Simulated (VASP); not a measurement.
# NiAsRh (P4/nmm) in VASP: a series of runs

The runs below take NiAsRh through single point, with r2SCAN.

Program: VASP 6.6.1. These are calculated values, not measurements. Logs are shortened: lines on timing, memory, paths and dates and some standing lists are left out, and cuts for length are marked.

### Step 1. The cell of the first run

It takes space group P4/nmm (No. 129, tetragonal). The conventional cell has a = 3.400 Å, b = 3.400 Å, c = 5.915 Å, α = 90.00°, β = 90.00°, γ = 90.00°. Within 3.0 Å of Ni (site symmetry -4m2) lie 4 As at 2.26 Å and 4 Ni at 2.40 Å and 4 Rh at 2.73 Å. As (site symmetry 4mm) has 4 Ni at 2.26 Å and 5 Rh at 2.29 to 2.49 Å within 3.0 Å. Within 3.0 Å of Rh (site symmetry 4mm) lie 5 As at 2.29 to 2.49 Å and 4 Ni at 2.73 Å and 4 Rh at 2.92 Å.

### Step 2. Single point, r2SCAN

Contents of POSCAR:

```
NiAsRh
1.0
    3.3999007825      0.0000000000      0.0000000000
    0.0000000000      3.3999007825      0.0000000000
    0.0000000000      0.0000000000      5.9150483410
Ni As Rh
2 2 2
Direct
    0.0000000000      0.0000000000      0.0000000000
    0.5000000000      0.5000000000      0.0000000000
    0.0000000000      0.5000000000      0.2521554888
    0.5000000000      0.0000000000      0.7478445112
    0.0000000000      0.5000000000      0.6396710502
    0.5000000000      0.0000000000      0.3603289498
```

Contents of INCAR.step1:

```
  ALGO = Normal
  EDIFF = 1E-4
  ENCUT = 520
  GGA = PE
  ISMEAR = 0
  LASPH = T
  LCHARG = F
  LREAL = F
  LWAVE = T
  NBANDS = 39
  NELM = 100
  PREC = Accurate
  SIGMA = 0.1
```

Contents of INCAR.step2:

```
  ALGO = Normal
  EDIFF = 1E-7
  ENCUT = 520
  ISIF = 2
  ISMEAR = 0
  ISTART = 1
  LASPH = T
  LCHARG = F
  LMIXTAU = T
  LREAL = F
  LWAVE = F
  METAGGA = R2SCAN
  NBANDS = 39
  NELM = 100
  PREC = Accurate
  SIGMA = 0.1
```

Contents of KPOINTS:

```
k-points
0
Gamma
  10 10 6
```

Potentials or basis: VASP PAW PBE potentials, release 64 (Ni, As, Rh_pv).

The run is started by

```
cat potpaw_PBE.64/Ni/POTCAR potpaw_PBE.64/As/POTCAR potpaw_PBE.64/Rh_pv/POTCAR > POTCAR
cp INCAR.step1 INCAR
mpirun -np 1 vasp_std > vasp.out
cp INCAR.step2 INCAR
mpirun -np 1 vasp_std > vasp.out
```

OUTCAR:

```text
EDIFF = 1E-7
   ENCUT = 520
   ISIF = 2
   ISMEAR = 0
   ISTART = 1
   LASPH = T
   LREAL = F
   METAGGA = R2SCAN
   NELM = 100
   PREC = Accurate

 ion  position               nearest neighbor table
   1  0.000  0.000  0.000-   3 2.26   4 2.26   3 2.26   4 2.26   2 2.40   2 2.40   2 2.40   2 2.40
                             5 2.73   6 2.73   6 2.73   5 2.73
   2  0.500  0.500  0.000-   3 2.26   4 2.26   4 2.26   3 2.26   1 2.40   1 2.40   1 2.40   1 2.40
                             5 2.73   6 2.73   5 2.73   6 2.73
   3  0.000  0.500  0.252-   1 2.26   2 2.26   1 2.26   2 2.26   5 2.29   6 2.49   6 2.49   6 2.49
                             6 2.49
   4  0.500  0.000  0.748-   1 2.26   2 2.26   2 2.26   1 2.26   6 2.29   5 2.49   5 2.49   5 2.49
                             5 2.49
   5  0.000  0.500  0.640-   3 2.29   4 2.49   4 2.49   4 2.49   4 2.49   1 2.73   2 2.73   2 2.73
                             1 2.73   6 2.92   6 2.92   6 2.92   6 2.92
   6  0.500  0.000  0.360-   4 2.29   3 2.49   3 2.49   3 2.49   3 2.49   1 2.73   1 2.73   2 2.73
                             2 2.73   5 2.92   5 2.92   5 2.92   5 2.92

  LATTYP: Found a simple tetragonal cell.
 ALAT       =     3.3999007825
 C/A-ratio  =     1.7397708696

  Lattice vectors:

 A1 = (   3.3999007825,   0.0000000000,   0.0000000000)
 A2 = (   0.0000000000,   3.3999007825,   0.0000000000)
 A3 = (   0.0000000000,   0.0000000000,   5.9150483410)

Analysis of symmetry for initial positions (statically):
=====================================================================
 Subroutine PRICEL returns:
 Original cell was already a primitive cell.

 Routine SETGRP: Setting up the symmetry group for a
 simple tetragonal supercell.

 Subroutine GETGRP returns: Found 16 space group operations
 (whereof  8 operations were pure point group operations)
 out of a pool of 16 trial point group operations.

The static configuration has the point symmetry D_2d.
 The point group associated with its full space group is D_4h.

Analysis of symmetry for dynamics (positions and initial velocities):
=====================================================================
 Subroutine PRICEL returns:
 Original cell was already a primitive cell.

 Routine SETGRP: Setting up the symmetry group for a
 simple tetragonal supercell.

 Subroutine GETGRP returns: Found 16 space group operations
 (whereof  8 operations were pure point group operations)
 out of a pool of 16 trial point group operations.

The dynamic configuration has the point symmetry D_2d.
 The point group associated with its full space group is D_4h.

 Subroutine INISYM returns: Found 16 space group operations
 (whereof  8 operations are pure point group operations),
 and found     1 'primitive' translations

[... 104 lines left out ...]
   EDIFFG = 0.1E-05   stopping-criterion for IOM
   NSW    =      0    number of steps for IOM
   IBRION =     -1    ionic relax: 0-MD 1-quasi-New 2-CG
   NFREE  =      0    steps in history (QN), initial steepest desc. (CG)
   ISIF   =      2    stress and relaxation
   ISYM   =      2    0-nonsym 1-usesym 2-fastsym
   POTIM  = 0.5000    time-step for ionic-motion
   TEBEG  =    0.0;   TEEND  =   0.0 temperature during run
   PSTRESS=    0.0 pullay stress
   NELECT =      60.0000    total number of electrons
   NUPDOWN=      -1.0000    fix difference up-down
   EMIN   =  10.00;   EMAX   =-10.00  energy-range for DOS
   EFERMI =   0.00;   METHOD = LEGACY
   ISMEAR =     0;   SIGMA  =   0.10  broadening in eV -4-tet -1-fermi 0-gaus
   EFERMI_NEDOS =   21; number of points for ismear=-14 and -15
   IALGO  =     38    algorithm
   IMIX   =      4    mixing-type and parameters
     AMIX     =   0.40;   BMIX     =  1.00
     AMIX_MAG =   1.60;   BMIX_MAG =  1.00
  volume/ion in A,a.u.               =      11.40        76.90
  Fermi-wavevector in a.u.,A,eV,Ry     =   1.567334  2.961832 33.423215  2.456537
  Thomas-Fermi vector in A             =   2.669529
   LORBIT       =      0    0 simple, 1 ext, 2 COOP (PROOUT), +10 PAW based schemes
   METAGGA = R2SCAN    functional components
   LHFCALC =     F    Hartree Fock is set to
   AEXX    =    0.0000 exact exchange contribution
   IVDW    =     0    specifies the selected vdW correction
   LEPSILON=     F    determine dielectric tensor
   LRPA    =     F    only Hartree local field effects (RPA)
 non-spin polarized calculation
 Gauss-broadening in eV      SIGMA  =   0.10
  energy-cutoff  :      520.00
  volume of cell :       68.37
 maximum number of plane-waves:      1854
 NGX is ok and might be reduce to    28
   NGX = 13   NGY = 13   NGZ = 21

 number of electron      60.0000012 magnetization

 Free energy of the ion-electron system (eV)
  ---------------------------------------------------
  ext. energy  EPLUGINS =         0.00000000
  ---------------------------------------------------
  free energy    TOTEN  =      -103.05386095 eV

  energy without entropy =     -103.05126710  energy(sigma->0) =     -103.05256402

 E-fermi :  12.7428     XC(G=0): -14.7759

 val. band max:       12.6967529825   @ k =   0.1000   0.0000   0.1667
 cond. band min:      12.7478695154   @ k =   0.2000   0.1000   0.5000
 fundamental gap:      0.0511165329
 Fermi energy:        12.7427537090

 k-point     1 :       0.0000    0.0000    0.0000
  band No.  band energies     occupation
      1     -35.6724      2.00000
      2     -35.5805      2.00000
      3     -35.4950      2.00000
      4     -35.4950      2.00000
      5     -35.3852      2.00000
      6     -35.3852      2.00000
[... 997 lines left out ...]
     38      21.1832      0.00000
     39      21.1954      0.00000

 [... further k-points ...]
[... 5 lines left out ...]
  --------------------------------------------------------------------------------------
  -------------------------------------------------------------------------------------
  Total       17.4788121     17.4788121     17.4868909      0.0000000     -0.0000000      0.0000000
  in kB      409.5733690    409.5733690    409.7626756      0.0000000     -0.0000000      0.0000000
  external PRESSURE =     409.6364712 kB  Pullay stress =       0.0000000 kB

 VOLUME and BASIS-vectors are now :
 -----------------------------------------------------------------------------
  energy-cutoff  :      520.00
  volume of cell :       68.37
      direct lattice vectors                 reciprocal lattice vectors
     3.399900783  0.000000000  0.000000000     0.294126230  0.000000000  0.000000000
     0.000000000  3.399900783  0.000000000     0.000000000  0.294126230  0.000000000
     0.000000000  0.000000000  5.915048341     0.000000000  0.000000000  0.169060326

 POSITION                                       TOTAL-FORCE (eV/Angst)
 -----------------------------------------------------------------------------------
      0.00000      0.00000      0.00000        -0.000000     -0.000000      0.000000
      1.69995      1.69995      0.00000        -0.000000      0.000000      0.000000
      0.00000      1.69995      1.49151        -0.000000      0.000000     -0.014105
      1.69995      0.00000      4.42354        -0.000000      0.000000      0.014105
      0.00000      1.69995      3.78369        -0.000000      0.000000     -0.004036
      1.69995      0.00000      2.13136         0.000000      0.000000      0.004036
 -----------------------------------------------------------------------------------
    total drift:                                0.000000      0.000000      0.000000

  FREE ENERGIE OF THE ION-ELECTRON SYSTEM (eV)
  ---------------------------------------------------
  free  energy   TOTEN  =      -103.0538609542 eV

  energy  without entropy=     -103.0512670951  energy(sigma->0) =     -103.05256402
```

OSZICAR.step1:

```text
N       E                     dE             d eps       ncg     rms          rms(c)
DAV:   1     0.632932387349E+03    0.63293E+03   -0.30983E+04  6824   0.189E+03
DAV:   2     0.110759863774E+02   -0.62186E+03   -0.59685E+03  6615   0.500E+02
DAV:   3    -0.363462660405E+02   -0.47422E+02   -0.45207E+02  7217   0.147E+02
DAV:   4    -0.376750657602E+02   -0.13288E+01   -0.13176E+01  7534   0.245E+01
DAV:   5    -0.377134282268E+02   -0.38362E-01   -0.38355E-01  8691   0.423E+00    0.271E+01
DAV:   6    -0.397824026571E+02   -0.20690E+01   -0.36066E+01  8086   0.942E+01    0.222E+01
DAV:   7    -0.360431147311E+02    0.37393E+01   -0.19802E+01  8040   0.898E+01    0.108E+01
DAV:   8    -0.356843571192E+02    0.35876E+00   -0.29112E+00  9095   0.185E+01    0.405E+00
DAV:   9    -0.356543680928E+02    0.29989E-01   -0.22995E-01  7769   0.388E+00    0.990E-01
DAV:  10    -0.356497797004E+02    0.45884E-02   -0.50974E-02  8156   0.334E+00    0.390E-01
DAV:  11    -0.356498085535E+02   -0.28853E-04   -0.86288E-03  8659   0.144E+00    0.242E-01
DAV:  12    -0.356495359677E+02    0.27259E-03   -0.15443E-03  7236   0.675E-01    0.526E-02
DAV:  13    -0.356495178517E+02    0.18116E-04   -0.95306E-05  4029   0.112E-01
   1 F= -.35649518E+02 E0= -.35648226E+02  d E =-.258373E-02
```

It took 28 min on 1 thread of AMD EPYC 7R43 (Zen 3), shared host; peak memory 0.3 GiB.

What came out:

- Free energy: -103.0539 eV
- Pressure: 41.0 GPa
- Largest force: 0.014 eV/Å
- Band gap on the k mesh: zero (bands 30 and 31 overlap by 1.60 eV)

Forces in eV/Å, atoms in the order of the input:
```
Ni   0.000  0.000  0.000
Ni   0.000  0.000  0.000
As   0.000  0.000 -0.014
As   0.000  0.000  0.014
Rh   0.000  0.000 -0.004
Rh   0.000  0.000  0.004
```

Levels at points of the mesh, in eV from the Fermi level:
| k point | band 28 | band 29 | band 30 | band 31 | band 32 | band 33 |
| --- | --- | --- | --- | --- | --- | --- |
| (0.00, 0.00, 0.00) | -1.31 | -1.23 | -1.23 | -0.50 | 3.01 | 3.01 |
| (0.50, 0.00, 0.00) | -1.67 | -1.15 | -1.15 | 0.68 | 0.68 | 4.14 |
| (0.50, 0.50, 0.00) | -1.45 | -0.42 | -0.42 | 1.41 | 1.41 | 1.44 |
| (0.00, 0.00, 0.50) | -1.31 | -0.50 | 1.10 | 1.10 | 1.77 | 1.77 |
| (0.50, 0.00, 0.50) | -1.47 | -1.20 | -1.20 | 1.95 | 1.95 | 4.20 |
| (0.50, 0.50, 0.50) | -1.43 | -0.95 | -0.95 | 1.28 | 1.28 | 1.50 |

Caveat: the cell stands under pressure; the PAW data sets were made with another functional, which shifts forces and pressure a little. Spin polarisation is off, so any magnetic state and its effect on volume and gap are missing.

### Step 3. Single point, r2SCAN

This run uses another cell than the first one, of 12.08 Å³/atom.

Contents of POSCAR:

```
NiAsRh
1.0
    3.4763903687      0.0000000000      0.0000000000
    0.0000000000      3.4763903687      0.0000000000
    0.0000000000      0.0000000000      5.9971870949
Ni As Rh
2 2 2
Direct
    0.0000000000      0.0000000000      0.0000000000
    0.5000000000      0.5000000000      0.0000000000
    0.0000000000      0.5000000000      0.2516339120
    0.5000000000      0.0000000000      0.7483660880
    0.0000000000      0.5000000000      0.6393280862
    0.5000000000      0.0000000000      0.3606719138
```

Contents of INCAR.step1:

```
  PREC = Accurate
  ENCUT = 520
  ISMEAR = 0
  SIGMA = 0.1
  LREAL = F
  LASPH = T
  NELM = 60
  NBANDS = 39
  GGA = PE
  ALGO = Normal
  EDIFF = 1E-4
  LWAVE = T
  LCHARG = F
```

Contents of INCAR.step2:

```
  PREC = Accurate
  ENCUT = 520
  EDIFF = 1E-6
  ISMEAR = 0
  SIGMA = 0.1
  LREAL = F
  LASPH = T
  NELM = 60
  ALGO = Normal
  ISIF = 2
  LWAVE = F
  LCHARG = F
  METAGGA = R2SCAN
  LMIXTAU = T
  NBANDS = 39
  ISTART = 1
```

Contents of KPOINTS:

```
regular mesh
0
Gamma
  10 10 6
```

Potentials or basis: VASP PAW PBE potentials, release 64 (Ni, As, Rh_pv).

The run is started by

```
cat potpaw_PBE.64/Ni/POTCAR potpaw_PBE.64/As/POTCAR potpaw_PBE.64/Rh_pv/POTCAR > POTCAR
cp INCAR.step1 INCAR
mpirun -np 1 vasp_std > vasp.out
cp INCAR.step2 INCAR
mpirun -np 1 vasp_std > vasp.out
```

Wall time 27 min (1 thread of AMD EPYC 7R43 (Zen 3), shared host); peak memory 0.31 GiB.

The run converged. Its results:

```yaml
Free_energy: -103.8304 eV
Pressure: 20.7 GPa
Largest_force: 0.009 eV/Å
Band_gap_on_the_k_mesh: zero (bands 30 and 31 overlap by 1.56 eV)
```

Forces in eV/Å, atoms in the order of the input:
```
Ni   0.000  0.000  0.000
Ni   0.000  0.000  0.000
As   0.000  0.000 -0.006
As   0.000  0.000  0.006
Rh   0.000  0.000 -0.009
Rh   0.000  0.000  0.009
```

Stress tensor (GPa, compression positive):
```
20.63  0.00  0.00
 0.00 20.63  0.00
 0.00  0.00 20.71
```

Levels at points of the mesh, in eV from the Fermi level:
```
           k point  band 27  band 28  band 29  band 30  band 31  band 32  band 33  band 34
(0.00, 0.00, 0.00)    -1.33    -1.23    -1.13    -1.13    -0.49     2.83     2.83     3.32
(0.50, 0.00, 0.00)    -1.51    -1.51    -1.04    -1.04     0.63     0.63     3.80     3.80
(0.50, 0.50, 0.00)    -1.32    -1.32    -0.40    -0.40     1.19     1.19     1.35     1.35
(0.00, 0.00, 0.50)    -1.23    -1.23    -0.49     1.07     1.07     1.64     1.64     2.73
(0.50, 0.00, 0.50)    -1.33    -1.33    -1.07    -1.07     1.85     1.85     3.89     3.89
(0.50, 0.50, 0.50)    -1.31    -1.31    -0.88    -0.88     1.16     1.16     1.31     1.31
```

Caveat: the cell stands under pressure; the PAW data sets were made with another functional, which shifts forces and pressure a little. Spin polarisation is off, so any magnetic state and its effect on volume and gap are missing.

The gap in the log of VASP goes by the Fermi energy; the results here count the filled bands.